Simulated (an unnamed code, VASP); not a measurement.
# Te4O9 (R-3) in two plane-wave programs, part 3 of 3

Aim: how closely do two programs agree when they are given the same cell, functional and k mesh? Of the first pair: The structure shown is the start of the unnamed-code relaxation below; VASP solves that cell, so the two are compared at the walk's first step.

VASP 6.6.1 and the unnamed code.

So far. Step 3 (VASP: single point, PBE, start cell, pair 1): The run ends at a pressure of 6.91 GPa, with forces up to 0.72 eV/Å.

### 6. VASP: single point, PBE, relaxed cell, pair 2

Level of this step: PBE; plane waves and PAW (Te, O) (VASP).

The same cell, functional, mesh and smearing now go to VASP, with its own data sets.

File INCAR:

```
SYSTEM = Te4O9
PREC = Accurate
ENCUT = 600
EDIFF = 1E-06
NELM = 120
ISMEAR = -1
SIGMA = 0.01
LREAL = .FALSE.
ALGO = Normal
GGA = PE
NBANDS = 96
LORBIT = 11
LWAVE = .FALSE.
LCHARG = .FALSE.
ISIF = 2
LASPH = .TRUE.
GGA_COMPAT = .FALSE.
EFERMI = MIDGAP
KPAR = 4
```

File POSCAR:

```
Te4O9
1.0
    4.7553863151      2.7455235691      5.1961065567
   -4.7553863151      2.7455235691      5.1961065567
    0.0000000000     -5.4910471382      5.1961065567
Te O
8 18
Direct
    0.1847593976      0.1847593976      0.1847593976
    0.8152406024      0.8152406024      0.8152406024
    0.2860688366      0.8397328824      0.5951160243
    0.8397328824      0.5951160243      0.2860688366
    0.5951160243      0.2860688366      0.8397328824
    0.7139311634      0.1602671176      0.4048839757
    0.1602671176      0.4048839757      0.7139311634
    0.4048839757      0.7139311634      0.1602671176
    0.9601645511      0.0725017099      0.2844590626
    0.0725017099      0.2844590626      0.9601645511
    0.2844590626      0.9601645511      0.0725017099
    0.0398354489      0.9274982901      0.7155409374
    0.9274982901      0.7155409374      0.0398354489
    0.7155409374      0.0398354489      0.9274982901
    0.9175315741      0.5883535570      0.7226207654
    0.5883535570      0.7226207654      0.9175315741
    0.7226207654      0.9175315741      0.5883535570
    0.0824684259      0.4116464430      0.2773792346
    0.4116464430      0.2773792346      0.0824684259
    0.2773792346      0.0824684259      0.4116464430
    0.7708465456      0.2860534096      0.5764786684
    0.2860534096      0.5764786684      0.7708465456
    0.5764786684      0.7708465456      0.2860534096
    0.2291534544      0.7139465904      0.4235213316
    0.7139465904      0.4235213316      0.2291534544
    0.4235213316      0.2291534544      0.7139465904
```

File KPOINTS:

```
Automatic mesh
0
Gamma
4 4 4
0 0 0
```

Potentials, in the order of the species: Te and O (PBE family, release 64).

Launch:

```bash
$ mpirun -np 4 vasp_std
```

Log:

```text
[banner, memory and clock lines left out]
running    4 mpi-ranks, on    1 nodes
[...]
[... a notice as in an earlier step ...]

 LDA part: xc-table for (Slater+PW92), standard interpolation
 POSCAR, INCAR and KPOINTS ok, starting setup
[...]
entering main loop
       N       E                     dE             d eps       ncg     rms          rms(c)
DAV:   1     0.119922795114E+04    0.11992E+04   -0.83963E+04  2712   0.166E+03
DAV:   2    -0.571332941643E+02   -0.12564E+04   -0.12132E+04  3400   0.333E+02
DAV:   3    -0.170173401103E+03   -0.11304E+03   -0.11172E+03  3144   0.107E+02
DAV:   4    -0.172531693898E+03   -0.23583E+01   -0.23434E+01  3400   0.158E+01
[...]
DAV:  17    -0.139648325708E+03   -0.27197E-05   -0.32927E-06  2512   0.674E-03    0.436E-02
DAV:  18    -0.139648327292E+03   -0.15839E-05   -0.89806E-07  1832   0.364E-03    0.129E-02
DAV:  19    -0.139648327662E+03   -0.36991E-06   -0.41230E-07  1680   0.222E-03
   1 F= -.13964833E+03 E0= -.13964833E+03  d E =0.000000E+00
```

Hardware: 4 MPI ranks of Intel Xeon Platinum 8559C (Emerald Rapids), shared host.

From OUTCAR (step 6):

```text
  Total       -1.1684058     -1.1684058     -0.4392369     -0.0000006     -0.0000000      0.0000000
  in kB       -4.5990064     -4.5990064     -1.7288969     -0.0000024     -0.0000000      0.0000000
  external PRESSURE =      -3.6423032 kB  Pullay stress =       0.0000000 kB

 POSITION                                       TOTAL-FORCE (eV/Angst)
 -----------------------------------------------------------------------------------
      0.00000      0.00000      2.88009        -0.000000      0.000000     -0.030709
      0.00000      0.00000     12.70823        -0.000000      0.000000      0.030709
     -2.63289     -0.17689      8.94207         0.006950      0.018471      0.071077
      1.16325      2.36859      8.94207         0.012521     -0.015255      0.071077
      1.46964     -2.19170      8.94207        -0.019471     -0.003216      0.071077
      2.63289      0.17689      6.64625        -0.006950     -0.018471     -0.071077
     -1.16325     -2.36859      6.64625        -0.012521      0.015255     -0.071077
     -1.46964      2.19170      6.64625         0.019471      0.003216     -0.071077
      4.22118      1.27323      6.84392         0.007698      0.021617      0.029016
     -1.00794     -4.29226      6.84392         0.014872     -0.017475      0.029016
     -3.21324      3.01903      6.84392        -0.022570     -0.004142      0.029016
     -4.22118     -1.27323      8.74440        -0.007698     -0.021617     -0.029016
      1.00794      4.29226      8.74440        -0.014872      0.017475     -0.029016
      3.21324     -3.01903      8.74440         0.022570      0.004142     -0.029016
[...]
-----------------------------------------------------------------------------------
    total drift:                               -0.000000     -0.000000      0.000000

  FREE ENERGIE OF THE ION-ELECTRON SYSTEM (eV)
  ---------------------------------------------------
  free  energy   TOTEN  =      -139.6483276618 eV

  energy  without entropy=     -139.6483276618  energy(sigma->0) =     -139.64832766

[... 1 part as in an earlier step ...]

[... 2 further parts left out ...]
[key lines of the parts left out:]
E-fermi :   4.2729
```

The run ends at a pressure of -0.36 GPa, with forces up to 0.074 eV/Å.

### 7. Differences

What differs besides the data sets and the points named for the pairs above, as far as they apply: the data sets hold 236 valence electrons in the unnamed code (on its default PAW (the set named soft_2) files) and 156 in VASP; the cutoff is 420 eV in the unnamed code and 600 eV in VASP; the unnamed code's pressure holds a Pulay correction, VASP's none. Total energies have different zeros and are not compared.

The two programs side by side:

```tsv
quantity	unnamed code	VASP	difference
pressure (GPa)	0.00	-0.36	+0.37
gap on the k mesh (eV)	2.294	2.262	+0.032
```

Forces on 7 of the 26 atoms, those with the largest forces and the largest differences (eV/Å; atoms numbered as in POSCAR):

```tsv
atom	unnamed code x, y, z	VASP x, y, z
Te3	-0.001, 0.000, -0.002	0.007, 0.018, 0.071
Te4	0.000, 0.001, -0.002	0.013, -0.015, 0.071
Te5	0.001, -0.001, -0.002	-0.019, -0.003, 0.071
Te6	0.001, 0.000, 0.002	-0.007, -0.018, -0.071
Te7	0.000, -0.001, 0.002	-0.013, 0.015, -0.071
Te8	-0.001, 0.001, 0.002	0.019, 0.003, -0.071
O15	0.001, 0.002, 0.001	0.047, 0.004, 0.018
```

The forces differ by 29 meV/Å r.m.s., where the r.m.s. force is 0.001 eV/Å in the unnamed code and 0.029 eV/Å in VASP: the atoms lie near their places of rest in the unnamed code, so a percentage would say little (all taken over all components). A gap on the mesh is an upper bound, since the band edges may lie between its points.

### 8. Outcome

| Property | Result |
| --- | --- |
| r.m.s. force difference (single point, PBE, start cell, pair 1) | 11 % of the r.m.s. force |
| r.m.s. force difference (single point, PBE, relaxed cell, pair 2) | 29 meV/Å |

In words: The r.m.s. force difference is 11 % of the r.m.s. force (single point, PBE, start cell, pair 1), beyond the 3 % picked in this series as the mark of a large difference. The data sets hold unlike numbers of valence electrons (236 in the unnamed code and 156 in VASP), so part of the differences may come from the potentials. What causes the difference of the single point, PBE, start cell, pair 1 pair stays open here. What causes the difference of the single point, PBE, relaxed cell, pair 2 pair stays open here. How closely two codes agree says nothing of how well the functional describes the real material.

[Lines on the potential files, build, host, timing and source positions are cut from VASP's logs without a mark.]

[Logs are printed without paths, hosts, clocks, repeated set-up lines and the standing remarks that a program may print on its own settings, such as how far it seeks lower states.]

[Hosts, paths, dates, database ids (printed as entryN), source tags and the programs' standing remarks are cut or masked in the printed files.]

[VASP runs that did not converge can be left out without a line of their own.]
